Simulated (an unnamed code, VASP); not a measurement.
# Cross-check of P between VASP and the unnamed code, part 2 of 2

One calculation is typed for both programs; each brings its own data sets. How far apart do they land? The cell is taken from a series of runs on this material, whose earlier steps may have relaxed, scaled, displaced or heated it; both programs get it as it stands.

VASP 6.6.1 and the unnamed code.

So far: The starting structure; the unnamed code: zone-centre phonons, PBE with D3(BJ).

## 3. VASP: zone-centre phonons, PBE with D3(BJ)

Level of this step: PBE with D3(BJ); plane waves and PAW (P) (VASP).

The same cell, functional, mesh and smearing now go to VASP, with its own data sets.

Lines of VASP's logs that name or quote its potential files are left out.

INCAR

```
SYSTEM = P
PREC = Accurate
ENCUT = 500
EDIFF = 1E-08
NELM = 120
ISMEAR = 1
SIGMA = 0.2
LREAL = .FALSE.
ALGO = Normal
GGA = PE
IVDW = 12
NBANDS = 16
LORBIT = 11
LWAVE = .FALSE.
LCHARG = .FALSE.
ISIF = 2
IBRION = 6
NFREE = 2
POTIM = 0.015
NSW = 1
LASPH = .TRUE.
GGA_COMPAT = .FALSE.
KPAR = 2
```

POSCAR

```
P
1.0
    1.7110143091     -5.2512385984      0.0000000000
    1.7110143091      5.2512385984      0.0000000000
    0.0000000000      0.0000000000      4.0349163240
P
4
Direct
    0.8960824977      0.1039175023      0.0682365158
    0.6039175023      0.3960824977      0.5682365158
    0.1039175023      0.8960824977      0.9317634842
    0.3960824977      0.6039175023      0.4317634842
```

KPOINTS

```
Automatic mesh
0
Gamma
16 16 12
0 0 0
```

PAW data sets: P (PBE family, release 64).

On the command line:

```sh
$ mpirun -np 2 vasp_std
```

Numbers of over 12 decimals in the logs are rounded to 6 here.

Log:

```text
[banner, memory and clock lines left out]
running    2 mpi-ranks, on    1 nodes
 distrk:  each k-point on    1 cores,    2 groups
 distr:  one band on    1 cores,    1 groups

 POSCAR found type information on POSCAR P
 POSCAR found :  1 types and       4 ions
 LDA part: xc-table for (Slater+PW92), standard interpolation
 POSCAR, INCAR and KPOINTS ok, starting setup
 FFT: planning ... GRIDC
 FFT: planning ... GRID_SOFT
 FFT: planning ... GRID
 WAVECAR not read
 entering main loop
       N       E                     dE             d eps       ncg     rms          rms(c)
DAV:   1     0.555483853567E+02    0.55548E+02   -0.82849E+03 16352   0.103E+03
DAV:   2    -0.183653338547E+02   -0.73914E+02   -0.71524E+02 22312   0.158E+02
DAV:   3    -0.214587694945E+02   -0.30934E+01   -0.30777E+01 22280   0.345E+01
DAV:   4    -0.214894406016E+02   -0.30671E-01   -0.30660E-01 20384   0.412E+00
DAV:   5    -0.214899987040E+02   -0.55810E-03   -0.55804E-03 22496   0.515E-01    0.100E+01
DAV:   6    -0.214084377955E+02    0.81561E-01   -0.45433E-02 19024   0.125E+00    0.591E+00
DAV:   7    -0.213728505953E+02    0.35587E-01   -0.77907E-02 21080   0.167E+00    0.249E-01
DAV:   8    -0.213729022315E+02   -0.51636E-04   -0.71528E-03 18864   0.543E-01    0.144E-01
DAV:   9    -0.213729594904E+02   -0.57259E-04   -0.44947E-04 22592   0.134E-01    0.679E-02
DAV:  10    -0.213729774449E+02   -0.17954E-04   -0.57445E-05 20696   0.444E-02    0.237E-02
DAV:  11    -0.213729860529E+02   -0.86080E-05   -0.12736E-05 19952   0.266E-02    0.761E-03
DAV:  12    -0.213729865208E+02   -0.46786E-06   -0.63702E-07 21320   0.540E-03    0.248E-03
DAV:  13    -0.213729864783E+02    0.42474E-07   -0.75580E-08 20896   0.188E-03    0.780E-04
DAV:  14    -0.213729865112E+02   -0.32959E-07   -0.84979E-09 11856   0.587E-04    0.325E-04
DAV:  15    -0.213729865165E+02   -0.52651E-08   -0.22188E-09  9840   0.351E-04
   1 F= -.22922209E+02 E0= -.22922539E+02  d E =0.988766E-03
[...]
2 F= -.22921133E+02 E0= -.22921463E+02  d E =0.990728E-03
[...]
3 F= -.22921133E+02 E0= -.22921463E+02  d E =0.990728E-03
[...]
4 F= -.22920618E+02 E0= -.22920961E+02  d E =0.102892E-02
[...]
5 F= -.22921917E+02 E0= -.22922238E+02  d E =0.963151E-03
[...]
6 F= -.22921467E+02 E0= -.22921801E+02  d E =0.100005E-02
 Finite differences progress:
  Degree of freedom:   3/  3
  Displacement:        1/  2
  Total:               5/  6
 bond charge predicted
       N       E                     dE             d eps       ncg     rms          rms(c)
DAV:   1    -0.213696024549E+02    0.26489E-02   -0.34831E-01 26856   0.320E+00    0.326E-01
DAV:   2    -0.213711356360E+02   -0.15332E-02   -0.17568E-02 37856   0.834E-01    0.867E-02
DAV:   3    -0.213711024464E+02    0.33190E-04   -0.28469E-04 31960   0.115E-01    0.523E-02
DAV:   4    -0.213710981065E+02    0.43399E-05   -0.54295E-05 36256   0.446E-02    0.260E-02
DAV:   5    -0.213710989351E+02   -0.82855E-06   -0.61879E-06 33536   0.155E-02    0.120E-02
DAV:   6    -0.213710988523E+02    0.82784E-07   -0.82976E-07 34696   0.544E-03    0.339E-03
DAV:   7    -0.213710989158E+02   -0.63515E-07   -0.19956E-07 35160   0.250E-03    0.682E-04
DAV:   8    -0.213710989263E+02   -0.10518E-07   -0.12542E-08 18160   0.713E-04    0.352E-04
DAV:   9    -0.213710989320E+02   -0.56230E-08   -0.27507E-09 15840   0.341E-04
   7 F= -.22920322E+02 E0= -.22920649E+02  d E =0.981774E-03
 Finite differences progress:
  Degree of freedom:   3/  3
  Displacement:        2/  2
  Total:               6/  6
```

Hardware: 2 MPI ranks of Intel Xeon Platinum 8488C (Sapphire Rapids), shared host.

From OUTCAR (step 3):

```text
ion  position               nearest neighbor table
   1  0.896  0.104  0.068-   3 2.25   4 2.25   4 2.25
   2  0.604  0.396  0.568-   4 2.25   3 2.25   3 2.25
   3  0.104  0.896  0.932-   1 2.25   2 2.25   2 2.25
   4  0.396  0.604  0.432-   2 2.25   1 2.25   1 2.25

  LATTYP: Found a base centered orthorhombic cell.
 ALAT       =     3.4220286182
 B/A-ratio  =     3.0690793002
 C/A-ratio  =     1.1791006956

 Subroutine GETGRP returns: Found  8 space group operations
 (whereof  4 operations were pure point group operations)

The static configuration has the point symmetry C_2h.
 The point group associated with its full space group is D_2h.

 Found    511 irreducible k-points:

   k-points           NKPTS =    511   k-points in BZ     NKDIM =    511   number of bands    NBANDS=     16

   dimension x,y,z NGX =    40 NGY =   40 NGZ =   30
   dimension x,y,z NGXF=    80 NGYF=   80 NGZF=   60

   ENCUT  =  500.0 eV  36.75 Ry    6.06 a.u.  10.07 10.07  7.36*2*pi/ulx,y,z

   NELECT =      20.0000    total number of electrons

 k-points in reciprocal lattice and weights: Automatic mesh
   0.00000000  0.00000000  0.00000000       0.000
   0.06250000  0.00000000  0.00000000       0.001
   0.12500000  0.00000000  0.00000000       0.001
   0.18750000 -0.00000000  0.00000000       0.001
   0.25000000  0.00000000  0.00000000       0.001
   0.31250000 -0.00000000  0.00000000       0.001
   0.37500000 -0.00000000  0.00000000       0.001
   0.43750000  0.00000000  0.00000000       0.001
   0.50000000  0.00000000  0.00000000       0.001
[...]
15      12.3216      0.00000
    ...

 k-point     3 :       0.1250    0.0000    0.0000
  band No.  band energies     occupation
    ...
      6       2.2082      2.00000
      7       2.2427      2.00000
      8       4.4089      2.00000
      9       4.4992      2.00000
     10       6.1982      2.00000
     11       8.6744     -0.00000
     12       9.0860     -0.00000
     13       9.6817     -0.00000
     14       9.8310     -0.00000
     15      11.5114      0.00000
    ...

 k-point     4 :       0.1875   -0.0000    0.0000
  band No.  band energies     occupation
    ...
      6       1.9758      2.00000
      7       2.4474      2.00000
      8       4.4972      2.00000
      9       4.5895      2.00000
     10       6.1790      2.00000
     11       8.7551     -0.00000
     12       9.0866     -0.00000
     13      10.0145     -0.00000
     14      10.1372     -0.00000
     15      11.0401     -0.00000
    ...

 k-point     5 :       0.2500    0.0000    0.0000
  band No.  band energies     occupation
    ...
      6       1.9099      2.00000
      7       2.7225      2.00000
      8       4.5637      2.00000
      9       4.6852      2.00000
     10       6.0007      2.00000
     11       8.2370     -0.00000
     12       9.1612     -0.00000
     13       9.4021     -0.00000
     14      10.3594     -0.00000
     15      10.5676     -0.00000
    ...

 Edisp (eV)   -1.54922

  Total      -1.92800    -1.13644    -0.30037     0.00000     0.07518     0.00000
  in kB     -42.60276   -25.11185    -6.63720     0.00000     1.66133     0.00000
  external pressure =      -24.78 kB  Pullay stress =        0.00 kB

  energy-cutoff  :      500.00
  volume of cell :       72.51
      direct lattice vectors                 reciprocal lattice vectors
     1.711014309 -5.251238598  0.000000000     0.292224324 -0.095215632  0.000000000
     1.711014309  5.251238598  0.000000000     0.292224324  0.095215632  0.000000000
     0.000000000  0.000000000  4.034916324     0.000000000  0.000000000  0.247836614

 POSITION                                       TOTAL-FORCE (eV/Angst)
 -----------------------------------------------------------------------------------
      1.71101     -4.15985      0.26033         0.000000     -0.038723      0.211755
      1.71101     -1.09139      2.29279         0.000000      0.032670      0.010046
      1.71101      4.15985      3.75959         0.000000      0.038964     -0.047954
      1.71101      1.09139      1.74213         0.000000     -0.032910     -0.173847
 -----------------------------------------------------------------------------------
    total drift:                                0.000000      0.000021     -0.000120

  FREE ENERGIE OF THE ION-ELECTRON SYSTEM (eV)
  ---------------------------------------------------
  free  energy   TOTEN  =       -22.9203215310 eV

  energy  without entropy=      -22.9213033050  energy(sigma->0) =      -22.92064879

 Eigenvectors and eigenvalues of the dynamical matrix
 ----------------------------------------------------

   1 f  =   13.213416 THz    83.022344 2PiTHz  440.752132 cm-1    54.646275 meV
             X         Y         Z           dx          dy          dz
      1.711014 -4.159847  0.275329     0.000000    0.000017   -0.500000
      1.711014 -1.091391  2.292787    -0.000000    0.000017    0.500000
      1.711014  4.159847  3.759588     0.000000    0.000017   -0.500000
      1.711014  1.091391  1.742130    -0.000000    0.000017    0.500000

   2 f  =   12.746907 THz    80.091177 2PiTHz  425.191042 cm-1    52.716947 meV
             X         Y         Z           dx          dy          dz
      1.711014 -4.159847  0.275329    -0.000000   -0.209752   -0.453877
      1.711014 -1.091391  2.292787     0.000000    0.209752   -0.453877
      1.711014  4.159847  3.759588    -0.000000    0.209752    0.453877
      1.711014  1.091391  1.742130     0.000000   -0.209752    0.453877

   3 f  =   11.792625 THz    74.095246 2PiTHz  393.359620 cm-1    48.770355 meV
             X         Y         Z           dx          dy          dz
      1.711014 -4.159847  0.275329    -0.000000   -0.498985    0.031846
      1.711014 -1.091391  2.292787    -0.000000   -0.498985   -0.031846
      1.711014  4.159847  3.759588     0.000000    0.498985   -0.031846
      1.711014  1.091391  1.742130     0.000000    0.498985    0.031846

   4 f  =   11.670061 THz    73.325153 2PiTHz  389.271318 cm-1    48.263471 meV
             X         Y         Z           dx          dy          dz
      1.711014 -4.159847  0.275329    -0.500000   -0.000000    0.000000
      1.711014 -1.091391  2.292787     0.500000   -0.000000    0.000000
      1.711014  4.159847  3.759588    -0.500000    0.000000   -0.000000
      1.711014  1.091391  1.742130     0.500000    0.000000   -0.000000

   5 f  =   11.630369 THz    73.075765 2PiTHz  387.947357 cm-1    48.099320 meV
             X         Y         Z           dx          dy          dz
      1.711014 -4.159847  0.275329     0.500000   -0.000000   -0.000000
      1.711014 -1.091391  2.292787     0.500000   -0.000000   -0.000000
      1.711014  4.159847  3.759588    -0.500000    0.000000    0.000000
      1.711014  1.091391  1.742130    -0.500000    0.000000    0.000000

   6 f  =   10.771231 THz    67.677642 2PiTHz  359.289602 cm-1    44.546213 meV
             X         Y         Z           dx          dy          dz
      1.711014 -4.159847  0.275329     0.000000   -0.453877    0.209752
      1.711014 -1.091391  2.292787     0.000000    0.453877    0.209752
      1.711014  4.159847  3.759588    -0.000000    0.453877   -0.209752
      1.711014  1.091391  1.742130    -0.000000   -0.453877   -0.209752

   7 f  =    6.288886 THz    39.514239 2PiTHz  209.774670 cm-1    26.008733 meV
             X         Y         Z           dx          dy          dz
      1.711014 -4.159847  0.275329    -0.000000    0.031846    0.498985
      1.711014 -1.091391  2.292787     0.000000    0.031846   -0.498985
      1.711014  4.159847  3.759588     0.000000   -0.031846   -0.498985
      1.711014  1.091391  1.742130    -0.000000   -0.031846    0.498985

   8 f  =    5.525930 THz    34.720439 2PiTHz  184.325169 cm-1    22.853398 meV
             X         Y         Z           dx          dy          dz
      1.711014 -4.159847  0.275329    -0.500000   -0.000000   -0.000000
      1.711014 -1.091391  2.292787     0.500000   -0.000000    0.000000
      1.711014  4.159847  3.759588     0.500000    0.000000    0.000000
      1.711014  1.091391  1.742130    -0.500000   -0.000000   -0.000000

   9 f  =    1.200197 THz     7.541058 2PiTHz   40.034249 cm-1     4.963612 meV
             X         Y         Z           dx          dy          dz
      1.711014 -4.159847  0.275329     0.000000    0.500000    0.000276
      1.711014 -1.091391  2.292787     0.000000   -0.500000    0.000276
      1.711014  4.159847  3.759588     0.000000    0.500000    0.000276
      1.711014  1.091391  1.742130     0.000000   -0.500000    0.000276

  10 f/i=    0.000000 THz     0.000001 2PiTHz    0.000003 cm-1     0.000000 meV
             X         Y         Z           dx          dy          dz
      1.711014 -4.159847  0.275329     0.500000   -0.000000    0.000000
      1.711014 -1.091391  2.292787     0.500000   -0.000000    0.000000
      1.711014  4.159847  3.759588     0.500000   -0.000000    0.000000
      1.711014  1.091391  1.742130     0.500000   -0.000000    0.000000

  11 f/i=    0.000448 THz     0.002813 2PiTHz    0.014935 cm-1     0.001852 meV
             X         Y         Z           dx          dy          dz
      1.711014 -4.159847  0.275329    -0.000000   -0.500000   -0.000017
      1.711014 -1.091391  2.292787    -0.000000   -0.500000    0.000017
      1.711014  4.159847  3.759588    -0.000000   -0.500000   -0.000017
      1.711014  1.091391  1.742130    -0.000000   -0.500000    0.000017

  12 f/i=    0.000663 THz     0.004165 2PiTHz    0.022109 cm-1     0.002741 meV
             X         Y         Z           dx          dy          dz
      1.711014 -4.159847  0.275329     0.000000    0.000276   -0.500000
      1.711014 -1.091391  2.292787     0.000000   -0.000276   -0.500000
      1.711014  4.159847  3.759588     0.000000    0.000276   -0.500000
      1.711014  1.091391  1.742130     0.000000   -0.000276   -0.500000

 ELASTIC MODULI CONTR FROM IONIC RELAXATION (kBar)
 Direction    XX          YY          ZZ          XY          YZ          ZX
 --------------------------------------------------------------------------------
 XX         -83.0314   -209.6764   -238.1114     -0.0000      0.0000      0.0000
 YY        -209.6764  -1407.7250   -243.4916      0.0000     -0.0000      0.0000
 ZZ        -238.1114   -243.4916   -828.6109     -0.0000      0.0000      0.0000
 XY          -0.0000      0.0000     -0.0000   -425.2252     -0.0000      0.0000
 YZ           0.0000     -0.0000      0.0000     -0.0000   -438.1493     -0.0000
 ZX           0.0000      0.0000      0.0000      0.0000     -0.0000   -411.6286
 --------------------------------------------------------------------------------

 total charge
# of ion       s       p       d       tot
------------------------------------------
    1        1.088   1.357   0.000   2.445
    2        1.088   1.357   0.000   2.445
    3        1.088   1.357   0.000   2.445
    4        1.088   1.357   0.000   2.445
--------------------------------------------------
tot          4.353   5.428   0.000   9.781

[... 1 further part left out ...]
```

CONTCAR:

```
P
   1.00000000000000
     1.7110143091000001   -5.2512385983999996    0.0000000000000000
     1.7110143091000001    5.2512385983999996    0.0000000000000000
     0.0000000000000000    0.0000000000000000    4.0349163240000001
  P
     4
Direct
     0.8960824977000001    0.1039175022999999    0.0645189665881938
     0.6039175022999999    0.3960824977000001    0.5682365158000025
     0.1039175022999999    0.8960824977000001    0.9317634841999975
     0.3960824977000001    0.6039175022999999    0.4317634841999975
```

Levels, forces or a CONTCAR printed for this step are those of its last displaced cell, not of the structure at rest.

## 4. Comparison

Known differences besides the potentials themselves: the cutoff is 420 eV in the unnamed code and 500 eV in VASP; the unnamed code takes the dispersion share of the force constants at frozen C6 weights, VASP differentiates the full forces; VASP uses finite displacements, the unnamed code perturbation theory. Total energies have different zeros and are not compared.

Both answers:

| quantity | unnamed code | VASP | difference |
| --- | --- | --- | --- |
| optical mode 1 (cm⁻¹) | 35.4 | 40.0 | -4.6 |
| optical mode 2 (cm⁻¹) | 183.0 | 184.3 | -0.71 % |
| optical mode 3 (cm⁻¹) | 209.2 | 209.8 | -0.29 % |
| optical mode 4 (cm⁻¹) | 360.6 | 359.3 | +0.37 % |
| optical mode 5 (cm⁻¹) | 389.4 | 387.9 | +0.38 % |
| optical mode 6 (cm⁻¹) | 391.2 | 389.3 | +0.50 % |
| optical mode 7 (cm⁻¹) | 393.4 | 393.4 | +0.01 % |
| optical mode 8 (cm⁻¹) | 427.3 | 425.2 | +0.49 % |
| optical mode 9 (cm⁻¹) | 441.7 | 440.8 | +0.21 % |

Modes are paired by rising frequency, not by their patterns, so a pair may set unlike modes beside each other; they are those without the splitting of longitudinal modes.

## 5. Outcome

```json
{
 "r.m.s. difference of the optical zone-centre modes, each program's sorted by frequency (zone-centre phonons, PBE with D3(BJ))": "2.0 cm⁻¹",
 "difference in optical mode 2 (zone-centre phonons, PBE with D3(BJ))": "-0.7 %"
}
```

The r.m.s. difference of the optical zone-centre modes, each program's sorted by frequency is 2.0 cm⁻¹ (zone-centre phonons, PBE with D3(BJ)). Among the rows given in per cent, the largest difference of the zone-centre phonons, PBE with D3(BJ) pair is in optical mode 2, -0.7 %. How closely two codes agree says nothing of how well the functional describes the real material.

[Lines on the potential files, build, host, timing and source positions are cut from VASP's logs without a mark.]

[Logs are printed without paths, hosts, clocks, repeated set-up lines and the standing remarks that a program may print on its own settings, such as how far it seeks lower states.]

[Hosts, paths, dates, database ids (printed as entryN), source tags and the programs' standing remarks are cut or masked in the printed files.]

[VASP runs that did not converge can be left out without a line of their own.]
